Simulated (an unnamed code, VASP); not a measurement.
# Cross-check of Al36Ga12HN47 (H_N) between VASP and the unnamed code, part 2 of 2

Wanted: the spread between two codes on one cell, functional and k mesh. Of the first pair: The structure shown is the start of the unnamed-code relaxation below; VASP solves that cell, so the two are compared at the walk's first step.

VASP 6.6.1 and the unnamed code.

So far: Set-up; the unnamed code: relaxation, PBEsol.

## (3) VASP: single point, PBEsol, start cell, pair 1

Level of this step: PBEsol, spin-polarised from a ferromagnetic start; plane waves and PAW (Al, Ga_d, N, H) (VASP).

The same cell, functional and mesh now go to VASP, with its own data sets.

Lines of VASP's logs that name or quote its potential files are left out.

INCAR reads:

```
SYSTEM = Al36Ga12HN47
PREC = Accurate
ENCUT = 520
EDIFF = 1E-06
NELM = 200
ISMEAR = 0
SIGMA = 0.01
LREAL = Auto
ALGO = Normal
GGA = PS
NELECT = 499
NBANDS = 320
ISPIN = 2
MAGMOM = -0 0 -0 0 0 0 0 0 -0 -0 0 0 0 0 -0 0 0 0 0 -0 0 -0 0 0 0 0.03 0 0.02 -0 0 0 -0 0 -0 0 0 -0 0 0 0 0 0 -0 -0 -0 0 -0 0 0 -0 0 0 0 0 0 0 0 0 0.01 0 0 -0 0 0 0 -0 0 0 0 0 -0 0 0 0 -0 -0 0 0 0 0 0.03 0 0.05 -0 0.01 0 0.01 0.03 0 -0 -0 0.01 0 0 0.01 0.06
LORBIT = 11
LWAVE = .FALSE.
LCHARG = .FALSE.
ISIF = 2
ISYM = 0
NUPDOWN = 1
LASPH = .TRUE.
GGA_COMPAT = .FALSE.
NCORE = 2
```

POSCAR reads:

```
Al36Ga12HN47
1.0
   10.0869203595      0.0000000000      0.0002527838
    0.0000000000      9.3901567821      0.0000000000
   -0.0064481587      0.0000000000     10.8360190400
Al Ga N H
36 12 47 1
Direct
    0.2539644415      0.1634555243      0.0828291090
    0.0022191795      0.1664844407      0.4130926148
[... 1 atom line left out ...]
    0.2491743381      0.1718696543      0.5832213832
[... 3 atom lines left out ...]
    0.9972189817      0.4976726277      0.4145508315
[... 1 atom line left out ...]
    0.2458226917      0.5026309048      0.5840293226
[... 1 atom line left out ...]
    0.9975011204      0.3331664287      0.6622045979
[... 3 atom lines left out ...]
    0.2512118916      0.8311124277      0.5795986953
[... 1 atom line left out ...]
    0.9999531918      0.6618656263      0.6677641471
[... 1 atom line left out ...]
    0.5049535810      0.1677294678      0.4191207434
[... 1 atom line left out ...]
    0.7521952451      0.1702624394      0.5808684752
    0.5037084069      0.1626611819      0.9177169802
    0.5046361004      0.0015622742      0.6636243818
[... 1 atom line left out ...]
    0.5006293681      0.4966082152      0.4138492589
[... 1 atom line left out ...]
    0.7475881433      0.4964966090      0.5811058469
    0.4980919930      0.4988132902      0.9134802231
    0.4977630910      0.3349946197      0.6623063458
[... 1 atom line left out ...]
    0.4961690074      0.8348632703      0.4155081825
[... 1 atom line left out ...]
    0.7468546929      0.8359992471      0.5810661816
    0.5023291945      0.8306130750      0.9138390199
    0.4965456266      0.6697594242      0.6653357155
[... 2 atom lines left out ...]
    0.2479424551      0.3374119382      0.3355684694
    0.2516841711      0.3329694139      0.8373226685
    0.2540772879      0.6641635645      0.3328652119
    0.2467932388      0.6701405680      0.8308953299
[... 2 atom lines left out ...]
    0.7463067933      0.3363855443      0.3351635257
    0.7458271552      0.3339598127      0.8359156101
    0.7507854898      0.6699646391      0.3296200570
    0.7481185369      0.6680239900      0.8373089651
[... 2 atom lines left out ...]
    0.3108396887      0.1650206739      0.4241807261
[... 7 atom lines left out ...]
    0.3144005674      0.4968660384      0.4167831847
[... 3 atom lines left out ...]
    0.3088195093      0.4993062532      0.9171294272
    0.3075061557      0.3303283504      0.6629959066
[... 2 atom lines left out ...]
    0.3148805967      0.8353938259      0.4237646119
[... 4 atom lines left out ...]
    0.3108115204      0.6682734001      0.6674855780
[... 2 atom lines left out ...]
    0.8135422394      0.1614762176      0.4196201883
[... 2 atom lines left out ...]
    0.5593367024      0.1649506005      0.5875741437
[... 2 atom lines left out ...]
    0.5547753393      0.3282159256      0.3321358839
[... 1 atom line left out ...]
    0.8126896062      0.4984866716      0.4156744787
[... 1 atom line left out ...]
    0.5523251408      0.3330598277      0.8366276718
    0.8099080080      0.5022821354      0.9234535517
    0.8077904405      0.3311746622      0.6654365203
    0.5572003569      0.6623705167      0.3308889672
[... 1 atom line left out ...]
    0.8165713546      0.8309963487      0.4182933388
[... 1 atom line left out ...]
    0.5547797476      0.6618533795      0.8349873443
    0.5631421932      0.8320209323      0.5876799979
[... 1 atom line left out ...]
    0.8104520955      0.6615023736      0.6627849309
    0.5617759894      0.5024060950      0.5794932594
```

KPOINTS reads:

```
Points of the shifted mesh
1
Reciprocal
 0.2500000000  0.2500000000  0.2500000000 1
```

The projector-augmented-wave data sets are Al, Ga_d, N and H (PBE family, release 64).

Run with:

```sh
$ mpirun -np 8 vasp_std
```

Numbers of over 12 decimals in the logs are rounded to 6 here.

Output:

```text
[banner, memory and clock lines left out]
running    8 mpi-ranks, on    1 nodes
[...]
|                                                                             |
|               ----> ADVICE to this user running VASP <----                  |
|                                                                             |
|     You enforced a specific xc type in the INCAR file but a different       |
|     [... a line on the potential file left out ...]
|     I HOPE YOU KNOW WHAT YOU ARE DOING!                                     |
|                                                                             |

 LDA part: xc-table for (Slater+PW92), standard interpolation
 POSCAR, INCAR and KPOINTS ok, starting setup
[...]
entering main loop
       N       E                     dE             d eps       ncg     rms          rms(c)
DAV:   1     0.701347634879E+04    0.70135E+04   -0.18137E+05  1280   0.196E+03
DAV:   2     0.133915346004E+04   -0.56743E+04   -0.52885E+04  1296   0.575E+02
DAV:   3    -0.579686228175E+03   -0.19188E+04   -0.17677E+04  1816   0.245E+02
DAV:   4    -0.803766543338E+03   -0.22408E+03   -0.22076E+03  1760   0.911E+01
DAV:   5    -0.816915641301E+03   -0.13149E+02   -0.13067E+02  2016   0.253E+01BRMIX: very serious problems
 the old and the new charge density differ
 old charge density:   500.00000 new  499.00000
    0.553E+01
DAV:   6    -0.713405934303E+03    0.10351E+03   -0.37906E+02  2280   0.598E+01    0.189E+01
DAV:   7    -0.715158055732E+03   -0.17521E+01   -0.42223E+01  1544   0.131E+01    0.133E+01
DAV:   8    -0.714456740803E+03    0.70131E+00   -0.60346E+00  2024   0.126E+01    0.329E+00
DAV:   9    -0.714268044466E+03    0.18870E+00   -0.11811E+00  2152   0.794E+00    0.145E+00
[...]
DAV:  22    -0.714304863683E+03    0.96922E-06   -0.47481E-05  1632   0.225E-02    0.960E-03
DAV:  23    -0.714304864549E+03   -0.86552E-06   -0.18345E-05  1848   0.178E-02    0.610E-03
DAV:  24    -0.714304864587E+03   -0.37995E-07   -0.55734E-06  1296   0.110E-02
   1 F= -.71430486E+03 E0= -.71430486E+03  d E =-.436789E-12  mag=     1.0000
```

Parts of OUTCAR (step 3):

```text
  FREE ENERGIE OF THE ION-ELECTRON SYSTEM (eV)
  ---------------------------------------------------
  free  energy   TOTEN  =      -714.3048645866 eV

  energy  without entropy=     -714.3048645866  energy(sigma->0) =     -714.30486459

 magnetization (x)
# of ion       s       p       d       tot
------------------------------------------
    1       -0.000   0.000   0.000  -0.000
    2        0.000  -0.000   0.000  -0.000
    3       -0.000   0.000   0.000   0.000
    4        0.000   0.000   0.000   0.001
    5        0.000   0.000   0.000   0.000
    6       -0.000   0.000   0.000   0.000
    7        0.000   0.000   0.000   0.000
    8        0.001   0.002   0.000   0.003
    9       -0.000   0.000   0.000  -0.000
   10       -0.000  -0.000   0.000  -0.000
   11        0.000   0.000   0.000   0.000
   12        0.000   0.001   0.000   0.001
   13        0.000   0.000   0.000   0.000
[...]
--------------------------------------------------
tot          0.087   0.251   0.002   0.340
```

The run ends at a pressure of -0.73 GPa, with forces up to 2.3 eV/Å.

## (4) Comparison

Known differences besides the potentials themselves: VASP starts from the moments at which the unnamed code ended; fixed occupations in the unnamed code, narrow Gaussian smearing in VASP; the cutoff is 420 eV in the unnamed code and 520 eV in VASP (PREC = Accurate, projectors in real space); the unnamed code makes its cores anew for this functional, VASP keeps those of its PBE data sets. Total energies have different zeros and are not compared.

Forces on 9 of the 96 atoms, those with the largest forces and the largest differences (eV/Å; atoms numbered as in POSCAR):

```
atom        unnamed x, y, z           VASP x, y, z
 Al4  -0.156, -1.922, 0.350  -0.161, -1.932, 0.357
Al28  2.057, -0.123, -0.300  2.052, -0.123, -0.305
Al30  -0.576, -1.673, 1.465  -0.575, -1.666, 1.469
Al36   -0.547, 1.132, 1.730   -0.541, 1.132, 1.737
Ga39  0.690, -1.599, -0.978  0.686, -1.585, -0.967
 N55   1.062, 0.953, -0.442   1.055, 0.942, -0.470
 N59    0.780, 0.791, 1.760    0.756, 0.784, 1.750
 N64   1.310, 1.775, -0.002    1.303, 1.786, 0.004
 N83   -0.496, 0.605, 0.757   -0.511, 0.592, 0.738
```

The forces differ by 8.1 meV/Å r.m.s., which is 1.1 % of the r.m.s. force of 0.741 eV/Å (both taken over all components). Moments aren't recorded for both runs of this pair, so they may hold unlike magnetic states. The cell carries a charge of +1 e against a uniform background, so its pressure also hangs on how the neutralising background is counted, and in a defect's cell a gap may be the spacing between its levels.

## (5) the unnamed code: relaxation, PBEsol

This run makes the geometry at which the two programs are then compared.

The structure compared here is the end of the unnamed-code relaxation.

This is the run of step 2 again, met here at its other cell.

## (6) VASP: single point, PBEsol, relaxed atoms in a fixed cell, pair 2

The same cell, functional and mesh now go to VASP, with its own data sets.

INCAR is that of step 3.

POSCAR reads:

```
Al36Ga12HN47
1.0
   10.0869203600      0.0000000000      0.0002527800
    0.0000000000      9.3901567800      0.0000000000
   -0.0064481600      0.0000000000     10.8360190400
Al Ga N H
36 12 47 1
Direct
    0.2499785678      0.1661273687      0.0832595111
    0.0008445945      0.1666240696      0.4155923309
[... 1 atom line left out ...]
    0.2477442476      0.1653352782      0.5822062036
[... 3 atom lines left out ...]
    0.0053903056      0.4999646912      0.4131606041
[... 1 atom line left out ...]
    0.2500879810      0.4999253275      0.5834335801
[... 1 atom line left out ...]
    0.0002300459      0.3332809653      0.6643389838
[... 3 atom lines left out ...]
    0.2477360554      0.8345163151      0.5821924241
[... 1 atom line left out ...]
    0.0002119560      0.6666163902      0.6643248754
[... 1 atom line left out ...]
    0.5000977523      0.1669967054      0.4165469993
[... 1 atom line left out ...]
    0.7496993635      0.1671942584      0.5816164990
    0.4998949996      0.1640791049      0.9193828663
    0.4992947706      0.9999435866      0.6654464147
[... 1 atom line left out ...]
    0.5060042360      0.4998572843      0.4041753130
[... 1 atom line left out ...]
    0.7619294308      0.4998434397      0.5734419103
    0.4997965805      0.4999890996      0.9178661650
    0.4920647523      0.3218977426      0.6771242835
[... 1 atom line left out ...]
    0.5000478762      0.8329481255      0.4164836251
[... 1 atom line left out ...]
    0.7496548212      0.8325961433      0.5815794714
    0.4998729482      0.8358992180      0.9195110928
    0.4919210620      0.6781902962      0.6773200031
[... 2 atom lines left out ...]
    0.2522830125      0.3327002336      0.3323258118
    0.2467791220      0.3330940591      0.8345977804
    0.2523018723      0.6671283678      0.3323220217
    0.2467212232      0.6667497457      0.8346237686
[... 2 atom lines left out ...]
    0.7519337122      0.3316486938      0.3291529217
    0.7499339400      0.3333460689      0.8324881069
    0.7519528112      0.6681409917      0.3291791187
    0.7499135919      0.6664679710      0.8324932249
[... 2 atom lines left out ...]
    0.3128721273      0.1663756740      0.4198959266
[... 7 atom lines left out ...]
    0.3192356819      0.4999803962      0.4217388136
[... 3 atom lines left out ...]
    0.3120928481      0.4999826828      0.9191249215
    0.3081669628      0.3320897676      0.6632406959
[... 2 atom lines left out ...]
    0.3128510333      0.8335737705      0.4198706355
[... 4 atom lines left out ...]
    0.3081097794      0.6677972193      0.6632659151
[... 2 atom lines left out ...]
    0.8127376198      0.1669393133      0.4186426236
[... 2 atom lines left out ...]
    0.5601053474      0.1696617104      0.5838994835
[... 2 atom lines left out ...]
    0.5577036602      0.3302991124      0.3290021868
[... 1 atom line left out ...]
    0.8184837457      0.4999359579      0.4113855579
[... 1 atom line left out ...]
    0.5560296003      0.3311762087      0.8371553678
    0.8118550459      0.4999591558      0.9183545009
    0.8085668066      0.3352509068      0.6606248609
    0.5577237221      0.6695402007      0.3291596397
[... 1 atom line left out ...]
    0.8127656741      0.8329925749      0.4186356229
[... 1 atom line left out ...]
    0.5559903419      0.6688808860      0.8372974416
    0.5599581796      0.8301985723      0.5837034013
[... 1 atom line left out ...]
    0.8085349753      0.6645202815      0.6605868913
    0.5295623238      0.5001904777      0.6420684788
```

KPOINTS is that of step 3.

Run with:

```sh
$ mpirun -np 8 vasp_std
```

Output:

```text
[banner, memory and clock lines left out]
running    8 mpi-ranks, on    1 nodes
[...]
[... a notice as in an earlier step ...]

 LDA part: xc-table for (Slater+PW92), standard interpolation
 POSCAR, INCAR and KPOINTS ok, starting setup
[...]
entering main loop
       N       E                     dE             d eps       ncg     rms          rms(c)
DAV:   1     0.702438144594E+04    0.70244E+04   -0.18138E+05  1280   0.196E+03
DAV:   2     0.129862421129E+04   -0.57258E+04   -0.53443E+04  1320   0.575E+02
DAV:   3    -0.581482461120E+03   -0.18801E+04   -0.17313E+04  1792   0.245E+02
DAV:   4    -0.808655781826E+03   -0.22717E+03   -0.22405E+03  1832   0.908E+01
DAV:   5    -0.819352174532E+03   -0.10696E+02   -0.10613E+02  1904   0.229E+01BRMIX: very serious problems
 the old and the new charge density differ
 old charge density:   500.00000 new  499.00000
    0.550E+01
DAV:   6    -0.717092938739E+03    0.10226E+03   -0.36351E+02  2352   0.590E+01    0.188E+01
DAV:   7    -0.718446860705E+03   -0.13539E+01   -0.39524E+01  1536   0.127E+01    0.132E+01
DAV:   8    -0.717790554814E+03    0.65631E+00   -0.51801E+00  2000   0.101E+01    0.293E+00
DAV:   9    -0.717604361135E+03    0.18619E+00   -0.10621E+00  2176   0.665E+00    0.136E+00
[...]
DAV:  16    -0.717618971910E+03   -0.97736E-05   -0.16527E-04  1912   0.701E-02    0.108E-02
DAV:  17    -0.717618984417E+03   -0.12507E-04   -0.14626E-04  2024   0.338E-02    0.703E-03
DAV:  18    -0.717618984552E+03   -0.13421E-06   -0.95109E-06  1072   0.210E-02
   1 F= -.71761898E+03 E0= -.71761898E+03  d E =-.159409E-31  mag=     1.0000
```

From OUTCAR (step 6):

```text
  FREE ENERGIE OF THE ION-ELECTRON SYSTEM (eV)
  ---------------------------------------------------
  free  energy   TOTEN  =      -717.6189845515 eV

  energy  without entropy=     -717.6189845515  energy(sigma->0) =     -717.61898455

 magnetization (x)
# of ion       s       p       d       tot
------------------------------------------
    1       -0.000  -0.000   0.000  -0.000
    2        0.000   0.000   0.000   0.000
    3       -0.000  -0.000   0.000  -0.000
    4        0.000   0.001   0.000   0.001
    5        0.000   0.000   0.000   0.000
    6       -0.000   0.000   0.000   0.000
    7        0.000  -0.000   0.000   0.000
    8        0.002   0.003   0.000   0.005
    9       -0.000  -0.000   0.000  -0.000
   10       -0.000  -0.000   0.000  -0.000
   11       -0.000   0.000   0.000   0.000
   12        0.000   0.000   0.000   0.001
   13       -0.000   0.000   0.000   0.000
[...]
--------------------------------------------------
tot          0.115   0.248   0.001   0.363
```

The run ends at a pressure of -0.88 GPa, with forces up to 0.024 eV/Å.

## (7) Differences

What differs besides the data sets and the points named for the pairs above, as far as they apply: site moments are counted in spheres of each program's own size. Total energies have different zeros and are not compared.

Both answers:

```
                             quantity  unnamed  VASP  difference
total moment, fixed by the input (μB)    1.00  1.00        0.00
                  moment on Al26 (μB)    0.03  0.07       -0.04
                  moment on Al28 (μB)    0.02  0.05       -0.03
                   moment on H96 (μB)    0.06  0.04       +0.03
```

The largest component of a force difference here is 20 meV/Å. The cell carries a charge of +1 e against a uniform background, so its pressure also hangs on how the neutralising background is counted, and in a defect's cell a gap may be the spacing between its levels.

## (8) Results

- r.m.s. force difference (single point, PBEsol, start cell, pair 1): 1.1 % of the r.m.s. force
- difference in moment on Al26 (single point, PBEsol, relaxed atoms in a fixed cell, pair 2): -0.038 μB

**Reading.** The r.m.s. force difference is 1.1 % of the r.m.s. force (single point, PBEsol, start cell, pair 1), within the 3 % picked in this series as the mark of a large difference. How closely two codes agree says nothing of how well the functional describes the real material.

[Lines on the potential files, build, host, timing and source positions are cut from VASP's logs without a mark.]

[Logs are printed without paths, hosts, clocks, repeated set-up lines and the standing remarks that a program may print on its own settings, such as how far it seeks lower states.]

[Hosts, paths, dates, database ids (printed as entryN), source tags and the programs' standing remarks are cut or masked in the printed files.]

[VASP runs that did not converge can be left out without a line of their own.]
